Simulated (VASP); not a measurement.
**Relaxed cell of ScAs: a test of cutoff and mesh**

How far does the relaxed cell of ScAs depend on cutoff and k mesh? The starting structure is a measured crystal structure from the Crystallography Open Database.

Program: VASP 6.6.1. Level of theory: Kohn-Sham DFT with plane waves and PAW; PBEsol. Results are calculated unless marked as measured.

### 1. Starting point

Symmetry: Fm-3m, No. 225, cubic system. The conventional cell has a = 5.464 Å, b = 5.464 Å, c = 5.464 Å, α = 90.00°, β = 90.00°, γ = 90.00°. Nearest to As lie 6 Sc at 2.73 Å. Nearest to Sc lie 6 As at 2.73 Å. Farther neighbours are not listed.

Coordinates:

```
As Sc
1.0
     0.00000    2.73200    2.73200
     2.73200    0.00000    2.73200
     2.73200    2.73200    0.00000
As Sc
1 1
Direct
  0.50000 0.50000 0.50000
  0.00000 0.00000 0.00000
```

### 2. Reference relaxation

File INCAR:

```
SYSTEM = ScAs
PREC = Accurate
ENCUT = 450
EDIFF = 1E-06
NELM = 100
ISMEAR = 0
SIGMA = 0.03
LREAL = .FALSE.
ALGO = Normal
GGA = PS
NBANDS = 14
LORBIT = 11
LWAVE = .FALSE.
LCHARG = .FALSE.
KPAR = 2
IBRION = 2
NSW = 50
ISIF = 3
EDIFFG = -0.01
```

File POSCAR:

```
ScAs
1.0
    0.0000000000      2.7320000000      2.7320000000
    2.7320000000      0.0000000000      2.7320000000
    2.7320000000      2.7320000000      0.0000000000
As Sc
1 1
Direct
    0.5000000000      0.5000000000      0.5000000000
    0.0000000000      0.0000000000      0.0000000000
```

File KPOINTS:

```
Automatic mesh
0
Gamma
8 8 8
0 0 0
```

Potentials, in the order of the species: As and Sc_sv (PBE family, release 64).

Command:

```sh
$ mpirun -np 2 vasp_std
```

The program printed:

```text
[banner, memory and clock lines left out]
running    2 mpi-ranks, on    1 nodes
 distrk:  each k-point on    1 cores,    2 groups
 distr:  one band on    1 cores,    1 groups

 POSCAR found type information on POSCAR AsSc
 POSCAR found :  2 types and       2 ions
|                                                                             |
|               ----> ADVICE to this user running VASP <----                  |
|                                                                             |
|     You enforced a specific xc type in the INCAR file but a different       |
|     [... a line on the potential file left out ...]
|     I HOPE YOU KNOW WHAT YOU ARE DOING!                                     |
|                                                                             |

 LDA part: xc-table for (Slater+PW92), standard interpolation
 POSCAR, INCAR and KPOINTS ok, starting setup
 FFT: planning ... GRIDC
 FFT: planning ... GRID_SOFT
 FFT: planning ... GRID
 WAVECAR not read
 entering main loop
       N       E                     dE             d eps       ncg     rms          rms(c)
DAV:   1     0.101917773234E+03    0.10192E+03   -0.65771E+03   812   0.100E+03
DAV:   2    -0.113992372708E+02   -0.11332E+03   -0.10907E+03   818   0.311E+02
DAV:   3    -0.163685085387E+02   -0.49693E+01   -0.48200E+01  1264   0.652E+01
DAV:   4    -0.164827009685E+02   -0.11419E+00   -0.11412E+00   932   0.839E+00
DAV:   5    -0.164858752379E+02   -0.31743E-02   -0.31740E-02  1172   0.132E+00    0.841E+00
DAV:   6    -0.145677989061E+02    0.19181E+01   -0.36195E+00  1256   0.259E+01    0.239E+00
DAV:   7    -0.145381364001E+02    0.29663E-01   -0.13569E-01  1170   0.329E+00    0.148E+00
DAV:   8    -0.145280012811E+02    0.10135E-01   -0.28107E-02   974   0.161E+00    0.304E-01
DAV:   9    -0.145271628991E+02    0.83838E-03   -0.20077E-03  1244   0.687E-01    0.169E-01
DAV:  10    -0.145273548836E+02   -0.19198E-03   -0.64597E-04  1226   0.391E-01    0.135E-01
DAV:  11    -0.145271684959E+02    0.18639E-03   -0.27180E-04  1190   0.296E-01    0.219E-02
DAV:  12    -0.145271683302E+02    0.16575E-06   -0.66133E-06   832   0.201E-02
   1 F= -.14527168E+02 E0= -.14526970E+02  d E =-.145272E+02
 curvature:   0.00 expect dE= 0.000E+00 dE for cont linesearch  0.000E+00
 trial: gam= 0.00000 g(F)=  0.752E-61 g(S)=  0.255E-01 ort = 0.000E+00 (trialstep = 0.100E+01)
 search vector abs. value=  0.255E-01
 bond charge predicted
       N       E                     dE             d eps       ncg     rms          rms(c)
DAV:   1    -0.147307182398E+02   -0.20355E+00   -0.53366E+00   926   0.340E+01    0.336E+00
DAV:   2    -0.145567786468E+02    0.17394E+00   -0.31124E-01  1010   0.993E+00    0.956E-01
DAV:   3    -0.145340053632E+02    0.22773E-01   -0.40731E-02  1218   0.185E+00    0.378E-01
DAV:   4    -0.145306498017E+02    0.33556E-02   -0.90186E-03  1272   0.926E-01    0.203E-01
DAV:   5    -0.145306068679E+02    0.42934E-04   -0.15675E-04   842   0.139E-01    0.390E-02
DAV:   6    -0.145306077361E+02   -0.86820E-06   -0.10655E-05  1080   0.449E-02    0.769E-03
DAV:   7    -0.145306071638E+02    0.57232E-06   -0.66421E-07   520   0.114E-02
   2 F= -.14530607E+02 E0= -.14530407E+02  d E =-.343883E-02
 trial-energy change:   -0.003439  1 .order   -0.003622   -0.025478    0.018235
 step:   0.5767(harm=  0.5828)  dis= 0.00000  next Energy=   -14.534480 (dE=-0.731E-02)
 bond charge predicted
       N       E                     dE             d eps       ncg     rms          rms(c)
DAV:   1    -0.145715556614E+02   -0.40948E-01   -0.98283E-01   940   0.146E+01    0.147E+00
DAV:   2    -0.145391572404E+02    0.32398E-01   -0.65296E-02  1050   0.483E+00    0.379E-01
DAV:   3    -0.145352309970E+02    0.39262E-02   -0.61415E-03   866   0.562E-01    0.181E-01
DAV:   4    -0.145344138974E+02    0.81710E-03   -0.33030E-03  1282   0.550E-01    0.929E-02
DAV:   5    -0.145344003392E+02    0.13558E-04   -0.56046E-05  1154   0.736E-02    0.396E-02
DAV:   6    -0.145343948834E+02    0.54558E-05   -0.16050E-05   954   0.407E-02    0.399E-03
DAV:   7    -0.145343948693E+02    0.14104E-07   -0.49904E-07   514   0.998E-03
   3 F= -.14534395E+02 E0= -.14534197E+02  d E =-.722654E-02
 curvature:  -0.29 expect dE=-0.153E-05 dE for cont linesearch -0.153E-05
 trial: gam=-0.01413 g(F)=  0.198E-65 g(S)=  0.524E-05 ort = 0.365E-03 (trialstep = 0.915E+00)
 search vector abs. value=  0.118E-08
 reached required accuracy - stopping structural energy minimisation
```

The job ended after 18 s (2 MPI ranks of AMD EPYC 7R43, shared host; peak memory 0.25 GiB; 35 s of CPU time).

Lines that name or quote the potential files are left out of all logs, and their timing lines are given in words.

From OUTCAR (step 2):

```text
ion  position               nearest neighbor table
   1  0.500  0.500  0.500-   2 2.73   2 2.73   2 2.73   2 2.73   2 2.73   2 2.73
   2  0.000  0.000  0.000-   1 2.73   1 2.73   1 2.73   1 2.73   1 2.73   1 2.73

  LATTYP: Found a face centered cubic cell.
 ALAT       =     5.4640000000

 Subroutine GETGRP returns: Found 48 space group operations
 (whereof 48 operations were pure point group operations)

The static configuration has the point symmetry O_h .

 Found     29 irreducible k-points:

   k-points           NKPTS =     29   k-points in BZ     NKDIM =     29   number of bands    NBANDS=     14

   dimension x,y,z NGX =    28 NGY =   28 NGZ =   28
   dimension x,y,z NGXF=    56 NGYF=   56 NGZF=   56

   ENCUT  =  450.0 eV  33.07 Ry    5.75 a.u.   6.68  6.68  6.68*2*pi/ulx,y,z

   NELECT =      16.0000    total number of electrons

 k-points in reciprocal lattice and weights: Automatic mesh
   0.00000000  0.00000000  0.00000000       0.002
   0.12500000  0.00000000  0.00000000       0.016
   0.25000000  0.00000000  0.00000000       0.016
   0.37500000  0.00000000  0.00000000       0.016
   0.50000000  0.00000000  0.00000000       0.008
   0.12500000  0.12500000  0.00000000       0.012
   0.25000000  0.12500000  0.00000000       0.047
   0.37500000  0.12500000  0.00000000       0.047
   0.50000000  0.12500000  0.00000000       0.047
[...]
-0.37500000  0.50000000  0.12500000       0.023
  -0.25000000  0.50000000  0.25000000       0.012

 average (electrostatic) potential at core
       1 -48.4581       2 -45.7628

 E-fermi :   4.9689

 k-point     1 :       0.0000    0.0000    0.0000
  band No.  band energies     occupation
      1     -44.2463      2.00000
      2     -22.9453      2.00000
      3     -22.9453      2.00000
      4     -22.9453      2.00000
      5      -6.7577      2.00000
      6       5.9749      0.00000
      7       5.9749      0.00000
      8       5.9749      0.00000
      9       6.0104      0.00000
     10       6.0104      0.00000
    ...

 k-point     2 :       0.1250    0.0000    0.0000
  band No.  band energies     occupation
    ...
      4     -22.9466      2.00000
      5      -6.5628      2.00000
      6       4.3069      2.00000
      7       4.8485      2.00000
      8       4.8485      2.00000
      9       6.2264      0.00000
     10       6.2264      0.00000
     11       6.6446      0.00000
     12       7.7601      0.00000
     13       7.7601      0.00000
    ...

 k-point     3 :       0.2500    0.0000    0.0000
  band No.  band energies     occupation
    ...
      4     -22.9495      2.00000
      5      -6.0285      2.00000
      6       2.3180      2.00000
      7       3.8516      2.00000
      8       3.8516      2.00000
      9       6.6931      0.00000
     10       6.6931      0.00000
     11       6.9466      0.00000
     12       9.3142      0.00000
     13       9.3142      0.00000
    ...

  Total       -0.0085078     -0.0085078     -0.0085078     -0.0000000     -0.0000000      0.0000000
  in kB       -0.3426534     -0.3426534     -0.3426534     -0.0000000     -0.0000000      0.0000000
  external PRESSURE =      -0.3426534 kB  Pullay stress =       0.0000000 kB

  energy-cutoff  :      450.00
  volume of cell :       39.78
      direct lattice vectors                 reciprocal lattice vectors
     0.000000000  2.709448506  2.709448506    -0.184539399  0.184539399  0.184539399
     2.709448506  0.000000000  2.709448506     0.184539399 -0.184539399  0.184539399
     2.709448506  2.709448506  0.000000000     0.184539399  0.184539399 -0.184539399

 POSITION                                       TOTAL-FORCE (eV/Angst)
 -----------------------------------------------------------------------------------
      2.70945      2.70945      2.70945         0.000000     -0.000000      0.000000
      0.00000      0.00000      0.00000         0.000000      0.000000     -0.000000
 -----------------------------------------------------------------------------------
    total drift:                               -0.000000      0.000000      0.000000

  FREE ENERGIE OF THE ION-ELECTRON SYSTEM (eV)
  ---------------------------------------------------
  free  energy   TOTEN  =       -14.5343948693 eV

  energy  without entropy=      -14.5339981561  energy(sigma->0) =      -14.53419651

 reached required accuracy - stopping structural energy minimisation

 total charge
# of ion       s       p       d       tot
------------------------------------------
    1        1.212   1.676   0.019   2.906
    2        2.181   6.154   1.099   9.434
--------------------------------------------------
tot          3.393   7.830   1.118  12.341

[... 3 further parts left out ...]
```

CONTCAR:

```
ScAs
   1.00000000000000
     0.0000000000000000    2.7094485062309022    2.7094485062309022
     2.7094485062309022    0.0000000000000000    2.7094485062309022
     2.7094485062309022    2.7094485062309022    0.0000000000000000
  As              Sc
     1     1
Direct
     0.5000000000000000    0.5000000000000000    0.5000000000000000
     0.0000000000000000    0.0000000000000000    0.0000000000000000
```

The run shows no gap at this level; if that holds and bands cross the Fermi level widely, this k-mesh is coarse for it. The PAW data sets were made with PBE, which is usual practice but a small mismatch for other functionals. The run keeps the 48 symmetry operations of its start, so it cannot find a distortion of lower symmetry.

The reference relaxation ends at 19.890 Å³ an atom.

### 3. Relaxation with a cutoff of 220 eV

Against step 2 the input has ENCUT = 220. This run starts from the cell of an earlier relaxation, which isn't shown; the restart sets up the plane waves anew.

INCAR: that of step 2 with these lines changed.

```diff
@@ -2,3 +2,3 @@
 PREC = Accurate
-ENCUT = 450
+ENCUT = 220
 EDIFF = 1E-06
```

File POSCAR:

```
ScAs
1.0
    0.0000000000      2.6974127233      2.6974127233
    2.6974127233      0.0000000000      2.6974127233
    2.6974127233      2.6974127233      0.0000000000
As Sc
1 1
Direct
    0.5000000000      0.5000000000      0.5000000000
    0.0000000000      0.0000000000      0.0000000000
```

KPOINTS is that of step 2.

Command:

```sh
$ mpirun -np 2 vasp_std
```

The program printed:

```text
[banner, memory and clock lines left out]
running    2 mpi-ranks, on    1 nodes
[...]
[... a notice as in an earlier step ...]

 LDA part: xc-table for (Slater+PW92), standard interpolation
 POSCAR, INCAR and KPOINTS ok, starting setup
[...]
entering main loop
       N       E                     dE             d eps       ncg     rms          rms(c)
DAV:   1     0.586822024519E+02    0.58682E+02   -0.46151E+03   836   0.588E+02
DAV:   2    -0.136369535822E+02   -0.72319E+02   -0.69004E+02   836   0.235E+02
DAV:   3    -0.163143483627E+02   -0.26774E+01   -0.25753E+01  1116   0.403E+01
DAV:   4    -0.163826818184E+02   -0.68333E-01   -0.68300E-01   898   0.654E+00
[...]
DAV:  10    -0.145167827320E+02   -0.88158E-04   -0.38468E-04  1228   0.245E-01    0.103E-01
DAV:  11    -0.145166791573E+02    0.10357E-03   -0.17259E-04  1202   0.206E-01    0.161E-02
DAV:  12    -0.145166789366E+02    0.22073E-06   -0.37782E-06   828   0.157E-02
   1 F= -.14516679E+02 E0= -.14516480E+02  d E =-.145167E+02
[...]
DAV:   4    -0.145164163202E+02    0.32083E-03   -0.10135E-03  1226   0.288E-01    0.609E-02
DAV:   5    -0.145164107013E+02    0.56189E-05   -0.14089E-05   944   0.286E-02    0.157E-02
DAV:   6    -0.145164082811E+02    0.24203E-05   -0.33128E-06   926   0.150E-02    0.212E-03
DAV:   7    -0.145164081968E+02    0.84220E-07   -0.11129E-07   430   0.385E-03
   2 F= -.14516408E+02 E0= -.14516204E+02  d E =0.270740E-03
 trial-energy change:    0.000271  1 .order    0.000151   -0.002055    0.002357
 step:   0.4259(harm=  0.4658)  dis= 0.00000  next Energy=   -14.517107 (dE=-0.428E-03)
[...]
N       E                     dE             d eps       ncg     rms          rms(c)
DAV:   1    -0.145223225036E+02   -0.59142E-02   -0.13943E-01   886   0.504E+00    0.541E-01
DAV:   2    -0.145177257845E+02    0.45967E-02   -0.87430E-03  1020   0.152E+00    0.143E-01
DAV:   3    -0.145171763980E+02    0.54939E-03   -0.84189E-04   866   0.205E-01    0.662E-02
DAV:   4    -0.145170727683E+02    0.10363E-03   -0.39590E-04  1208   0.176E-01    0.352E-02
DAV:   5    -0.145170725479E+02    0.22040E-06   -0.64714E-06  1052   0.196E-02
   3 F= -.14517073E+02 E0= -.14516873E+02  d E =-.393611E-03
[...]
reached required accuracy - stopping structural energy minimisation
```

Wall time 6.4 s (2 MPI ranks); peak memory 0.18 GiB; 12 s of CPU time.

From OUTCAR (step 3):

```text
  Total       -0.0013598     -0.0013598     -0.0013598      0.0000000      0.0000000     -0.0000000
  in kB       -0.0557904     -0.0557904     -0.0557904      0.0000000      0.0000000     -0.0000000
  external PRESSURE =      -0.0557904 kB  Pullay stress =       0.0000000 kB

 POSITION                                       TOTAL-FORCE (eV/Angst)
 -----------------------------------------------------------------------------------
      2.69274      2.69274      2.69274         0.000000      0.000000      0.000000
      0.00000      0.00000      0.00000        -0.000000     -0.000000     -0.000000
 -----------------------------------------------------------------------------------
    total drift:                               -0.000000      0.000000      0.000000

  FREE ENERGIE OF THE ION-ELECTRON SYSTEM (eV)
  ---------------------------------------------------
  free  energy   TOTEN  =       -14.5170725479 eV

  energy  without entropy=      -14.5166731020  energy(sigma->0) =      -14.51687282

[... 2 parts as in an earlier step ...]

[... 2 further parts left out ...]
[key lines of the parts left out:]
E-fermi :   5.1244
```

With a cutoff of 220 eV the cell ends at 19.525 Å³ an atom, -1.84 % from the reference.

### 4. Relaxation with a 4×4×4 mesh

Against step 2 the input has a 4×4×4 mesh.

INCAR: that of step 3 with these lines changed.

```diff
@@ -2,3 +2,3 @@
 PREC = Accurate
-ENCUT = 220
+ENCUT = 450
 EDIFF = 1E-06
```

File POSCAR:

```
ScAs
1.0
    0.0000000000      2.7320000000      2.7320000000
    2.7320000000      0.0000000000      2.7320000000
    2.7320000000      2.7320000000      0.0000000000
As Sc
1 1
Direct
    0.5000000000      0.5000000000      0.5000000000
    0.0000000000      0.0000000000      0.0000000000
```

File KPOINTS:

```
Automatic mesh
0
Gamma
4 4 4
0 0 0
```

Command:

```sh
$ mpirun -np 2 vasp_std
```

The program printed:

```text
[... set-up lines as in an earlier step ...]
 entering main loop
       N       E                     dE             d eps       ncg     rms          rms(c)
DAV:   1     0.102572554594E+03    0.10257E+03   -0.64967E+03   224   0.997E+02
DAV:   2    -0.116177563942E+02   -0.11419E+03   -0.10937E+03   224   0.314E+02
DAV:   3    -0.163224501364E+02   -0.47047E+01   -0.46101E+01   334   0.678E+01
DAV:   4    -0.164128289233E+02   -0.90379E-01   -0.90069E-01   244   0.801E+00
[...]
DAV:  11    -0.144949974780E+02    0.15971E-03   -0.19036E-04   302   0.259E-01    0.284E-02
DAV:  12    -0.144949948849E+02    0.25932E-05   -0.12491E-05   354   0.361E-02    0.111E-02
DAV:  13    -0.144949941568E+02    0.72809E-06   -0.12951E-06   224   0.192E-02
   1 F= -.14494994E+02 E0= -.14494994E+02  d E =-.144950E+02
[...]
N       E                     dE             d eps       ncg     rms          rms(c)
DAV:   1    -0.146458914418E+02   -0.15090E+00   -0.39137E+00   262   0.291E+01    0.288E+00
[...]
DAV:   6    -0.144979226644E+02    0.26403E-05   -0.17701E-05   318   0.704E-02    0.777E-03
DAV:   7    -0.144979220396E+02    0.62481E-06   -0.95395E-07   198   0.174E-02
   2 F= -.14497922E+02 E0= -.14497922E+02  d E =-.292788E-02
 trial-energy change:   -0.002928  1 .order   -0.002744   -0.018787    0.013300
 step:   0.5938(harm=  0.5855)  dis= 0.00000  next Energy=   -14.500611 (dE=-0.562E-02)
[...]
N       E                     dE             d eps       ncg     rms          rms(c)
DAV:   1    -0.145257545416E+02   -0.27832E-01   -0.66035E-01   262   0.120E+01    0.120E+00
DAV:   2    -0.145037540032E+02    0.22001E-01   -0.41833E-02   288   0.387E+00    0.312E-01
DAV:   3    -0.145011420267E+02    0.26120E-02   -0.43414E-03   254   0.487E-01    0.144E-01
DAV:   4    -0.145006239720E+02    0.51805E-03   -0.20367E-03   334   0.415E-01    0.737E-02
DAV:   5    -0.145006154409E+02    0.85311E-05   -0.32123E-05   310   0.567E-02    0.297E-02
DAV:   6    -0.145006127441E+02    0.26968E-05   -0.77996E-06   258   0.287E-02    0.280E-03
DAV:   7    -0.145006128031E+02   -0.58995E-07   -0.24090E-07   124   0.642E-03
   3 F= -.14500613E+02 E0= -.14500613E+02  d E =-.561865E-02
[...]
reached required accuracy - stopping structural energy minimisation
```

It took 8 s on 2 MPI ranks; peak memory 0.24 GiB; 15 s of CPU time.

Parts of OUTCAR (step 4):

```text
  Total       -0.0013645     -0.0013645     -0.0013645     -0.0000000      0.0000000      0.0000000
  in kB       -0.0547983     -0.0547983     -0.0547983     -0.0000000      0.0000000      0.0000000
  external PRESSURE =      -0.0547983 kB  Pullay stress =       0.0000000 kB

 POSITION                                       TOTAL-FORCE (eV/Angst)
 -----------------------------------------------------------------------------------
      2.71206      2.71206      2.71206         0.000000     -0.000000      0.000000
      0.00000      0.00000      0.00000        -0.000000      0.000000     -0.000000
 -----------------------------------------------------------------------------------
    total drift:                               -0.000000      0.000000      0.000000

  FREE ENERGIE OF THE ION-ELECTRON SYSTEM (eV)
  ---------------------------------------------------
  free  energy   TOTEN  =       -14.5006128031 eV

  energy  without entropy=      -14.5006128031  energy(sigma->0) =      -14.50061280

[... 1 part as in an earlier step ...]

[... 3 further parts left out ...]
[key lines of the parts left out:]
E-fermi :   4.5323
```

With a 4×4×4 mesh the cell ends at 19.948 Å³ an atom, +0.29 % from the reference.

(Part 1 of 2 ends here.)

[Lines on the potential files, build, host, timing and source positions are cut from VASP's logs without a mark.]

[Logs are printed without paths, hosts, clocks, repeated set-up lines and the standing remarks that a program may print on its own settings, such as how far it seeks lower states.]

[Hosts, paths, dates, database ids (printed as entryN), source tags and the programs' standing remarks are cut or masked in the printed files.]
